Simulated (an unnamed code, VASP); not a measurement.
# Cross-check of Te2Mo between VASP and the unnamed code

Aim: how closely do two programs agree when they are given the same cell, functional and k mesh? The cell is taken from a series of runs on this material, whose earlier steps may have relaxed or scaled it; both programs get it as it stands.

Program: the unnamed code. Level of theory: plane waves, with VASP 6.6.1 beside it; dielectric response at PBEsol and dielectric response at PBE. Results are calculated unless marked as measured.

**1. The starting structure**

Symmetry: P6_3/mmc, No. 194, hexagonal system. The conventional cell has a = 3.518 Å, b = 3.518 Å, c = 13.974 Å, α = 90.00°, β = 90.00°, γ = 120.00°. Nearest to Te lie 3 Mo at 2.72 Å. Nearest to Mo lie 6 Te at 2.72 Å. Farther neighbours and most contacts between anions are not listed.

Structure file:

```cif
data_structure
_symmetry_space_group_name_H-M 'P 1'
_symmetry_Int_Tables_number 1
_cell_length_a 3.5182
_cell_length_b 3.5182
_cell_length_c 13.9736
_cell_angle_alpha 90.000
_cell_angle_beta 90.000
_cell_angle_gamma 120.000
_cell_volume 149.79
loop_
_atom_site_label
_atom_site_type_symbol
_atom_site_fract_x
_atom_site_fract_y
_atom_site_fract_z
_atom_site_occupancy
Te1 Te 0.66667 0.33333 0.37900 1
Te2 Te 0.33333 0.66667 0.87900 1
Te3 Te 0.66667 0.33333 0.12100 1
Te4 Te 0.33333 0.66667 0.62100 1
Mo5 Mo 0.66667 0.33333 0.75000 1
Mo6 Mo 0.33333 0.66667 0.25000 1
```

**2. VASP: dielectric response, PBEsol**

The response to a field tests empty states and converges slowly with the mesh.

Lines of VASP's logs that name or quote its potential files are left out.

INCAR

```
SYSTEM = Te2Mo
PREC = Accurate
ENCUT = 400
EDIFF = 1E-08
NELM = 100
ISMEAR = 0
SIGMA = 0.01
LREAL = .FALSE.
ALGO = Normal
GGA = PS
NBANDS = 32
LASPH = .TRUE.
LORBIT = 11
LWAVE = .FALSE.
LCHARG = .FALSE.
KPAR = 2
ISIF = 2
LEPSILON = .TRUE.
```

POSCAR

```
Te2Mo
1.0
    3.5182000000      0.0000000000      0.0000000000
   -1.7591000000      3.0468505756      0.0000000000
    0.0000000000      0.0000000000     13.9736000000
Te Mo
4 2
Direct
    0.6666666667      0.3333333333      0.3790000000
    0.3333333333      0.6666666667      0.8790000000
    0.6666666667      0.3333333333      0.1210000000
    0.3333333333      0.6666666667      0.6210000000
    0.6666666667      0.3333333333      0.7500000000
    0.3333333333      0.6666666667      0.2500000000
```

KPOINTS

```
Automatic mesh
0
Gamma
7 7 2
0 0 0
```

PAW data sets: Te and Mo_sv (PBE family, release 64).

On the command line:

```
mpirun -np 2 vasp_std
```

Numbers of over 12 decimals in the logs are rounded to 6 here.

Log:

```text
[banner, memory and clock lines left out]
running    2 mpi-ranks, on    1 nodes
 distrk:  each k-point on    1 cores,    2 groups
 distr:  one band on    1 cores,    1 groups

 POSCAR found type information on POSCAR TeMo
 POSCAR found :  2 types and       6 ions
|                                                                             |
|               ----> ADVICE to this user running VASP <----                  |
|                                                                             |
|     You enforced a specific xc type in the INCAR file but a different       |
|     [... a line on the potential file left out ...]
|     I HOPE YOU KNOW WHAT YOU ARE DOING!                                     |
|                                                                             |

 LDA part: xc-table for (Slater+PW92), standard interpolation
 POSCAR, INCAR and KPOINTS ok, starting setup
 FFT: planning ... GRIDC
 FFT: planning ... GRID_SOFT
 FFT: planning ... GRID
 WAVECAR not read
 entering main loop
       N       E                     dE             d eps       ncg     rms          rms(c)
DAV:   1     0.334695666493E+03    0.33470E+03   -0.24306E+04  1248   0.119E+03
DAV:   2    -0.210310928659E+02   -0.35573E+03   -0.34727E+03  1296   0.307E+02
DAV:   3    -0.404019156004E+02   -0.19371E+02   -0.19150E+02  1280   0.604E+01
DAV:   4    -0.408597631836E+02   -0.45785E+00   -0.45686E+00  1264   0.944E+00
DAV:   5    -0.408725573000E+02   -0.12794E-01   -0.12791E-01  1384   0.156E+00    0.228E+01
DAV:   6    -0.399542751862E+02    0.91828E+00   -0.91688E+00  1136   0.152E+01    0.914E+00
DAV:   7    -0.398380686455E+02    0.11621E+00   -0.80951E+00  1088   0.120E+01    0.648E+00
DAV:   8    -0.393948762563E+02    0.44319E+00   -0.16185E+00  1208   0.598E+00    0.322E+00
DAV:   9    -0.393936501212E+02    0.12261E-02   -0.25182E-01  1328   0.225E+00    0.130E+00
DAV:  10    -0.393861591147E+02    0.74910E-02   -0.49861E-02  1232   0.116E+00    0.336E-01
DAV:  11    -0.393863301415E+02   -0.17103E-03   -0.26940E-03  1264   0.254E-01    0.274E-01
DAV:  12    -0.393862558398E+02    0.74302E-04   -0.27485E-04  1248   0.832E-02    0.179E-01
DAV:  13    -0.393862120295E+02    0.43810E-04   -0.12145E-04  1328   0.576E-02    0.871E-02
DAV:  14    -0.393862096799E+02    0.23496E-05   -0.95440E-06  1320   0.130E-02    0.582E-02
DAV:  15    -0.393862078307E+02    0.18492E-05   -0.25208E-06  1240   0.830E-03    0.285E-02
DAV:  16    -0.393862067072E+02    0.11235E-05   -0.22929E-06  1272   0.680E-03    0.154E-02
DAV:  17    -0.393862064815E+02    0.22575E-06   -0.54859E-07  1240   0.330E-03    0.214E-03
DAV:  18    -0.393862064606E+02    0.20920E-07   -0.71046E-08  1216   0.113E-03    0.872E-04
DAV:  19    -0.393862064722E+02   -0.11595E-07   -0.17484E-08   744   0.676E-04    0.868E-04
DAV:  20    -0.393862064769E+02   -0.47066E-08   -0.33224E-09   664   0.266E-04
   1 F= -.39386206E+02 E0= -.39386206E+02  d E =0.000000E+00
 Linear response reoptimize wavefunctions to high precision
DAV:   1    -0.393862064817E+02   -0.48785E-08   -0.60958E-10   680   0.102E-04
DAV:   2    -0.393862064817E+02    0.66393E-10   -0.17837E-10   648   0.495E-05
 Linear response G [H, r] |phi>, progress :
  Direction:   1
       N       E                     dE             d eps       ncg     rms
RMM:   1    -0.281682083523E+03   -0.28168E+03    0.60131E+02  1754   0.217E+02
RMM:   2    -0.259066509558E+03    0.22616E+02   -0.14755E+02  1652   0.493E+01
RMM:   3    -0.261201100647E+03   -0.21346E+01   -0.14751E+01  1942   0.131E+01
RMM:   4    -0.261353556927E+03   -0.15246E+00   -0.13947E+00  2012   0.325E+00
RMM:   5    -0.261394358108E+03   -0.40801E-01   -0.13747E-01  2081   0.100E+00
RMM:   6    -0.261397364161E+03   -0.30061E-02   -0.16287E-02  2128   0.340E-01
RMM:   7    -0.261397003738E+03    0.36042E-03   -0.35144E-03  2177   0.815E-02
RMM:   8    -0.261397833492E+03   -0.82975E-03   -0.14408E-02  2245   0.294E-02
RMM:   9    -0.261397708401E+03    0.12509E-03    0.45726E-03  2287   0.130E-02
RMM:  10    -0.261397797677E+03   -0.89276E-04   -0.38126E-03  2218   0.622E-03
RMM:  11    -0.261397758185E+03    0.39492E-04    0.63302E-04  2159   0.363E-03
RMM:  12    -0.261397743997E+03    0.14188E-04   -0.14178E-03  2138   0.263E-03
RMM:  13    -0.261397745518E+03   -0.15211E-05   -0.71696E-05  2012   0.214E-03
RMM:  14    -0.261397759154E+03   -0.13636E-04   -0.11106E-03  1956   0.192E-03
RMM:  15    -0.261397750586E+03    0.85676E-05   -0.33748E-04  1862   0.183E-03
RMM:  16    -0.261397755154E+03   -0.45675E-05   -0.74404E-04  1818   0.177E-03
RMM:  17    -0.261397754480E+03    0.67412E-06   -0.47023E-04  1789   0.176E-03
 Linear response G [H, r] |phi>, progress :
  Direction:   2
       N       E                     dE             d eps       ncg     rms
RMM:   1    -0.281330140111E+03   -0.28133E+03    0.48736E+02  1756   0.217E+02
[...]
RMM:  14    -0.270122127127E+03    0.29027E-04   -0.30638E-03  1704   0.240E-03
RMM:  15    -0.270122154992E+03   -0.27865E-04   -0.41165E-03  1647   0.237E-03
 Linear response to external field (no local field effect), progress :
  Direction:   1
       N       E                     dE             d eps       ncg     rms          rms(c)
RMM:   1    -0.706261466517E+01   -0.70626E+01   -0.45481E+01  2361   0.878E+00
[...]
RMM:   3    -0.563561082931E+01   -0.64187E-02   -0.33376E-02  1719   0.342E-01
RMM:   4    -0.563604999930E+01   -0.43917E-03   -0.30792E-03  1784   0.861E-02
RMM:   5    -0.563607717919E+01   -0.27180E-04   -0.18811E-04  1818   0.216E-02
RMM:   6    -0.563608041119E+01   -0.32320E-05   -0.20020E-05  1787   0.619E-03
RMM:   7    -0.563608057438E+01   -0.16319E-06   -0.69562E-06  1638   0.167E-03
RMM:   8    -0.563608057459E+01   -0.20979E-09    0.72204E-06  1394   0.567E-04
RMM:   9    -0.563608056770E+01    0.68902E-08    0.62038E-07  1110   0.279E-04
RMM:  10    -0.563608056953E+01   -0.18291E-08    0.96552E-07  1007   0.197E-04
RMM:  11    -0.563608055650E+01    0.13031E-07    0.38838E-07   872   0.177E-04
RMM:  12    -0.563608055643E+01    0.73070E-10    0.12207E-06   811   0.173E-04
RMM:  13    -0.563608055682E+01   -0.39083E-09    0.76911E-07   790   0.172E-04
RMM:  14    -0.563608055661E+01    0.20559E-09    0.44404E-07   785   0.172E-04
 change of polarisation eV/A/(eV/A) component  3 :     0.000     0.000    11.272
 dielectric tensor                  component  3 :     0.000     0.000    14.617
 Linear response to external field, progress :
  Direction:   1
       N       E                     dE             d eps       ncg     rms          rms(c)
RMM:   1    -0.729422429567E+01   -0.72942E+01   -0.46647E+01  4602   0.884E+00
RMM:   2    -0.825034180250E+01   -0.95612E+00   -0.57432E-01  3468   0.167E+00    0.540E+00
RMM:   3    -0.804114406039E+01    0.20920E+00   -0.26523E-01  3392   0.256E+00    0.291E+00
RMM:   4    -0.823815034705E+01   -0.19701E+00   -0.21301E-01  3375   0.252E+00    0.494E-01
RMM:   5    -0.828869073079E+01   -0.50540E-01    0.52057E-03  3426   0.666E-01    0.110E-01
RMM:   6    -0.829517813551E+01   -0.64874E-02   -0.15118E-02  3490   0.186E-01    0.576E-02
RMM:   7    -0.829473109676E+01    0.44704E-03    0.18022E-04  3426   0.752E-02    0.190E-02
RMM:   8    -0.829614352644E+01   -0.14124E-02    0.87860E-05  3603   0.321E-02    0.571E-03
RMM:   9    -0.829646582835E+01   -0.32230E-03   -0.27713E-04  3803   0.936E-03    0.259E-03
RMM:  10    -0.829641514101E+01    0.50687E-04    0.77828E-05  3735   0.289E-03    0.882E-04
RMM:  11    -0.829640986335E+01    0.52777E-05   -0.12999E-05  3768   0.106E-03    0.240E-04
RMM:  12    -0.829641212319E+01   -0.22598E-05    0.57101E-06  3776   0.405E-04    0.565E-05
RMM:  13    -0.829641088697E+01    0.12362E-05    0.76643E-06  3349   0.204E-04    0.232E-05
RMM:  14    -0.829640931681E+01    0.15702E-05    0.96979E-06  2001   0.136E-04    0.606E-06
 change of polarisation eV/A/(eV/A) component  1 :    15.722    -0.330     0.000
 dielectric tensor                  component  1 :    19.993    -0.398     0.000
 Linear response to external field, progress :
  Direction:   2
       N       E                     dE             d eps       ncg     rms          rms(c)
RMM:   1    -0.732027441656E+01   -0.73203E+01   -0.46908E+01  4669   0.885E+00
RMM:   2    -0.825299059094E+01   -0.93272E+00   -0.57794E-01  3465   0.167E+00    0.540E+00
RMM:   3    -0.803923545416E+01    0.21376E+00   -0.23118E-01  3344   0.255E+00    0.291E+00
RMM:   4    -0.823739869941E+01   -0.19816E+00   -0.20787E-01  3341   0.253E+00    0.499E-01
RMM:   5    -0.827924738295E+01   -0.41849E-01    0.42925E-02  3422   0.678E-01    0.203E-01
RMM:   6    -0.829694733437E+01   -0.17700E-01   -0.39320E-02  3435   0.243E-01    0.593E-02
RMM:   7    -0.829530348080E+01    0.16439E-02   -0.57601E-03  3726   0.827E-02    0.250E-02
RMM:   8    -0.829540573270E+01   -0.10225E-03    0.39336E-03  3476   0.313E-02    0.120E-02
RMM:   9    -0.829624252564E+01   -0.83679E-03   -0.78231E-04  3512   0.133E-02    0.569E-03
RMM:  10    -0.829647951291E+01   -0.23699E-03   -0.73155E-04  3593   0.618E-03    0.228E-03
RMM:  11    -0.829639456889E+01    0.84944E-04    0.85232E-05  3681   0.238E-03    0.591E-04
RMM:  12    -0.829639510131E+01   -0.53242E-06    0.57252E-05  3775   0.849E-04    0.181E-04
RMM:  13    -0.829640653314E+01   -0.11432E-04    0.17236E-05  3762   0.318E-04    0.834E-05
RMM:  14    -0.829640930407E+01   -0.27709E-05    0.17885E-06  3074   0.186E-04    0.360E-05
RMM:  15    -0.829640621287E+01    0.30912E-05    0.79228E-06  2004   0.132E-04    0.867E-06
 change of polarisation eV/A/(eV/A) component  2 :    -0.330    15.722    -0.000
 dielectric tensor                  component  2 :    -0.399    19.993    -0.000
 Linear response to external field, progress :
  Direction:   3
       N       E                     dE             d eps       ncg     rms          rms(c)
RMM:   1    -0.506792821902E+01   -0.50679E+01   -0.27153E+01  2203   0.820E+00
RMM:   2    -0.562918533792E+01   -0.56126E+00   -0.30422E-01  1668   0.153E+00    0.863E+00
RMM:   3    -0.431975644906E+01    0.13094E+01   -0.38224E+00  1669   0.487E+00    0.537E+00
RMM:   4    -0.438864390911E+01   -0.68887E-01   -0.91014E-01  1824   0.197E+00    0.269E+00
RMM:   5    -0.444686582437E+01   -0.58222E-01   -0.14865E-01  1553   0.124E+00    0.403E-01
RMM:   6    -0.444143936898E+01    0.54265E-02   -0.25986E-02  1629   0.487E-01    0.202E-01
RMM:   7    -0.445092218662E+01   -0.94828E-02   -0.23923E-03  1729   0.146E-01    0.460E-02
RMM:   8    -0.445000152950E+01    0.92066E-03   -0.31988E-04  1692   0.467E-02    0.189E-02
RMM:   9    -0.445109671412E+01   -0.10952E-02   -0.15696E-04  1701   0.284E-02    0.132E-02
RMM:  10    -0.445101861418E+01    0.78100E-04   -0.81383E-06  1731   0.142E-02    0.373E-03
RMM:  11    -0.445105684580E+01   -0.38232E-04    0.76593E-05  1822   0.395E-03    0.159E-03
RMM:  12    -0.445107393430E+01   -0.17088E-04    0.44731E-05  1824   0.149E-03    0.850E-04
RMM:  13    -0.445106650162E+01    0.74327E-05   -0.40543E-05  1929   0.689E-04    0.693E-04
RMM:  14    -0.445106444382E+01    0.20578E-05    0.60200E-06  1813   0.311E-04    0.217E-04
RMM:  15    -0.445106314503E+01    0.12988E-05   -0.73778E-07  1485   0.190E-04    0.144E-04
RMM:  16    -0.445106366882E+01   -0.52379E-06   -0.17383E-05   928   0.149E-04    0.611E-05
RMM:  17    -0.445106187973E+01    0.17891E-05   -0.83588E-06   872   0.148E-04    0.125E-05
RMM:  18    -0.445106222699E+01   -0.34727E-06   -0.16016E-05   703   0.144E-04    0.107E-05
RMM:  19    -0.445106206549E+01    0.16151E-06   -0.13595E-05   666   0.144E-04    0.610E-06
 change of polarisation eV/A/(eV/A) component  3 :     0.000     0.000     8.507
 dielectric tensor                  component  3 :     0.000     0.000    11.277
 Born effective charges drift removed
```

Parts of OUTCAR (step 2):

```text
ion  position               nearest neighbor table
   1  0.667  0.333  0.379-   6 2.72   6 2.72   6 2.72   3 3.61
   2  0.333  0.667  0.879-   5 2.72   5 2.72   5 2.72   4 3.61
   3  0.667  0.333  0.121-   6 2.72   6 2.72   6 2.72   1 3.61
   4  0.333  0.667  0.621-   5 2.72   5 2.72   5 2.72   2 3.61
   5  0.667  0.333  0.750-   2 2.72   4 2.72   2 2.72   4 2.72   2 2.72   4 2.72
   6  0.333  0.667  0.250-   1 2.72   3 2.72   1 2.72   3 2.72   1 2.72   3 2.72

  LATTYP: Found a hexagonal cell.
 ALAT       =     3.5182000000
 C/A-ratio  =     3.9718037633

 Subroutine GETGRP returns: Found 24 space group operations
 (whereof 12 operations were pure point group operations)

The static configuration has the point symmetry D_3d.
 The point group associated with its full space group is D_6h.

 Found     16 irreducible k-points:

   k-points           NKPTS =     16   k-points in BZ     NKDIM =     16   number of bands    NBANDS=     32

   dimension x,y,z NGX =    24 NGY =   24 NGZ =   96
   dimension x,y,z NGXF=    48 NGYF=   48 NGZF=  192

   ENCUT  =  400.0 eV  29.40 Ry    5.42 a.u.   5.74  5.74 22.79*2*pi/ulx,y,z

   NELECT =      52.0000    total number of electrons

 k-points in reciprocal lattice and weights: Automatic mesh
   0.00000000  0.00000000  0.00000000       0.010
   0.14285714 -0.00000000  0.00000000       0.061
   0.28571429  0.00000000  0.00000000       0.061
   0.42857143  0.00000000  0.00000000       0.061
   0.14285714  0.14285714  0.00000000       0.061
   0.28571429  0.14285714  0.00000000       0.122
   0.42857143  0.14285714  0.00000000       0.061
   0.28571429  0.28571429  0.00000000       0.061
   0.00000000  0.00000000  0.50000000       0.010
[...]
0.42857143  0.14285714  0.50000000       0.061
   0.28571429  0.28571429  0.50000000       0.061

 average (electrostatic) potential at core
       1 -86.0291       2 -86.0291       3 -86.0291       4 -86.0291       5 -73.2983
       6 -73.2983

  Total       -1.2982908     -1.2982908     -0.6349892      0.0000000     -0.0000000      0.0000000
  in kB      -13.8868129    -13.8868129     -6.7919882      0.0000000     -0.0000000      0.0000000
  external PRESSURE =     -11.5218714 kB  Pullay stress =       0.0000000 kB

  energy-cutoff  :      400.00
  volume of cell :      149.79
      direct lattice vectors                 reciprocal lattice vectors
     3.518200000  0.000000000  0.000000000     0.284236257  0.164103880  0.000000000
    -1.759100000  3.046850576  0.000000000     0.000000000  0.328207759  0.000000000
     0.000000000  0.000000000 13.973600000     0.000000000  0.000000000  0.071563520

 POSITION                                       TOTAL-FORCE (eV/Angst)
 -----------------------------------------------------------------------------------
      1.75910      1.01562      5.29599        -0.000000     -0.000000     -0.059518
     -0.00000      2.03123     12.28279         0.000000     -0.000000     -0.059518
      1.75910      1.01562      1.69081        -0.000000     -0.000000      0.059518
     -0.00000      2.03123      8.67761         0.000000     -0.000000      0.059518
      1.75910      1.01562     10.48020         0.000000     -0.000000     -0.000000
     -0.00000      2.03123      3.49340        -0.000000      0.000000     -0.000000
 -----------------------------------------------------------------------------------
    total drift:                               -0.000000      0.000000     -0.000000

 MACROSCOPIC STATIC DIELECTRIC TENSOR (including local field effects in DFT)
 ------------------------------------------------------
          19.992804     0.000000     0.000000
           0.000000    19.992804    -0.000000
           0.000000     0.000000    11.277167
 ------------------------------------------------------

 PIEZOELECTRIC TENSOR (including local field effects)  for field in x, y, z        (C/m^2)
          XX          YY          ZZ          XY          YZ          ZX
  --------------------------------------------------------------------------------
  x     0.00000     0.00000     0.00000     0.00000     0.00000     0.00000
  y     0.00000     0.00000     0.00000     0.00000     0.00000     0.00000
  z     0.00000     0.00000     0.00000     0.00000     0.00000     0.00000

 BORN EFFECTIVE CHARGES (including local field effects) (in |e|, cummulative output)
 ---------------------------------------------------------------------------------
 ion    1
    1     1.60673     0.00000     0.00000
    2     0.00000     1.60673     0.00000
    3    -0.00000     0.00000     0.88409
 ion    2
    1     1.60673     0.00000     0.00000
    2     0.00000     1.60673     0.00000
    3    -0.00000    -0.00000     0.88409
 ion    3
    1     1.60673     0.00000     0.00000
    2     0.00000     1.60673     0.00000
    3    -0.00000    -0.00000     0.88409
 ion    4
    1     1.60673     0.00000     0.00000
    2     0.00000     1.60673     0.00000
    3    -0.00000    -0.00000     0.88409
 ion    5
    1    -3.21346     0.00000     0.00000
    2     0.00000    -3.21346    -0.00000
    3    -0.00000     0.00000    -1.76819
 ion    6
    1    -3.21346     0.00000     0.00000
    2     0.00000    -3.21346    -0.00000
    3     0.00000     0.00000    -1.76819
```

This run has no spin polarisation, although Mo can carry a moment.

(Continued in part 2 of 2.)

[Lines on the potential files, build, host, timing and source positions are cut from VASP's logs without a mark.]

[Logs are printed without paths, hosts, clocks, repeated set-up lines and the standing remarks that a program may print on its own settings, such as how far it seeks lower states.]

[Hosts, paths, dates, database ids (printed as entryN), source tags and the programs' standing remarks are cut or masked in the printed files.]
